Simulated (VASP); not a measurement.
# Settings for Au: energy along a vibration (SMASS = -2)

Au, atoms displaced along the mode, 2 atoms in the cell. PBE, energy along a line of displacements; PAW potentials Au (PBE set). VASP 6.6.1.

Wanted: harmonic frequency within 1 %.

Mode: transverse mode at X.

POSCAR of the starting run:
```
Au
1.0
    2.0350000000      2.0350000000      0.0000000000
   -2.0350000000      2.0350000000      0.0000000000
    0.0000000000      0.0000000000      4.0700000000
Au
2
Direct
   -0.0098280098      0.0098280098      0.0000000000
    0.5098280098      0.4901719902      0.5000000000

    0.0100000000   0.0000000000   0.0000000000
   -0.0100000000   0.0000000000   0.0000000000
```

The series start from k mesh: 7 × 7 × 5; Cutoff (eV): 300; Step along the mode (Å): 0.02; Electronic threshold (eV): 1e-7; Smearing width (eV): 0.15; Precision and projection: Accurate, reciprocal space. Each series keeps the choices made before it, and each single choice may use up half of a tolerance.

## k mesh

| k mesh | Harmonic frequency (THz) | Time (s) |
|---|---|---|
| 3 × 3 × 2 | 2.815 | 13 |
| 4 × 4 × 3 | 2.881 | 17 |
| 5 × 5 × 4 | 2.939 | 23 |
| 7 × 7 × 5 | 2.779 | 40 |
| 8 × 8 × 6 | 2.742 | 56 |
| 10 × 10 × 8 | 2.78 | 112 |
| 13 × 13 × 10 (reference) | 2.771 | 212 |

Chosen: 10 × 10 × 8, the loosest value from which every tighter one stays within half of the tolerance.

## Cutoff (eV)

| Cutoff (eV) | Harmonic frequency (THz) | Time (s) |
|---|---|---|
| 170 | 2.755 | 67 |
| 200 | 2.681 | 106 |
| 230 | 2.756 | 114 |
| 270 | 2.773 | 116 |
| 300 | 2.78 | 112 |
| 350 (reference) | 2.789 | 236 |

Chosen: 300.

## Electronic threshold (eV)

| Electronic threshold (eV) | Harmonic frequency (THz) | Time (s) |
|---|---|---|
| 0.001 | 2.777 | 88 |
| 0.0001 | 2.778 | 90 |
| 1e-5 | 2.78 | 101 |
| 1e-6 | 2.78 | 110 |
| 1e-7 | 2.78 | 109 |
| 1e-8 (reference) | 2.779 | 147 |

Chosen: 0.001.

## Smearing width (eV)

| Smearing width (eV) | Harmonic frequency (THz) | Time (s) |
|---|---|---|
| 0.4 | 2.747 | 80 |
| 0.3 | 2.736 | 82 |
| 0.2 | 2.752 | 78 |
| 0.15 | 2.777 | 88 |
| 0.1 (reference) | 2.791 | 81 |

Chosen: 0.15.

These runs use the 10 × 10 × 8 mesh, and narrower widths need denser meshes.

## Precision and projection

| Precision and projection | Harmonic frequency (THz) | Time (s) |
|---|---|---|
| Accurate, reciprocal space | 2.777 | 88 |
| Normal, reciprocal space | 2.774 | 65 |
| Normal, Auto | 2.92 | 88 |

Chosen: Normal, reciprocal space; it saves 23.5 s of 88.

Also changed on the way: Step along the mode (Å): 0.04.

## All choices together

| Input | Harmonic frequency (THz) | Time (s) |
|---|---|---|
| defaults on a coarse mesh (naive) | 2.813 | 5.4 |
| chosen settings | 2.774 | 65 |
| reference settings throughout | 2.771 | 449 |

The tolerance is met.

## The input

INCAR:
```
SYSTEM = Au
  GGA = PE
  PREC = Normal
  ENCUT = 300
  EDIFF = 0.001
  ALGO = Normal
  LREAL = .False.
  LASPH = .True.
  ISMEAR = 1
  SIGMA = 0.15
  ISYM = 0
  LWAVE = .False.
  LCHARG = .False.
  IBRION = 0
  SMASS = -2
  POTIM = 1
  NSW = 9
  NELMIN = 4
  KPAR = 2
```

KPOINTS:
```
Automatic mesh
0
Gamma
  10 10 8
  0 0 0
```

POSCAR:
```
Au
1.0
    2.0350000000      2.0350000000      0.0000000000
   -2.0350000000      2.0350000000      0.0000000000
    0.0000000000      0.0000000000      4.0700000000
Au
2
Direct
   -0.0196560197      0.0196560197      0.0000000000
    0.5196560197      0.4803439803      0.5000000000

    0.0200000000   0.0000000000   0.0000000000
   -0.0200000000   0.0000000000   0.0000000000
```

Commands:
```
cat potpaw_PBE.64/Au/POTCAR > POTCAR
mpirun -np 2 vasp_std > vasp.out
```

Limits: NELMIN = 4 forces that many electronic steps, so a loose EDIFF looks better here than it is.

The chosen input took VASP 6.6.1 65 s on 2 cores (Intel Xeon Platinum 8488C (Sapphire Rapids)), a shared host.
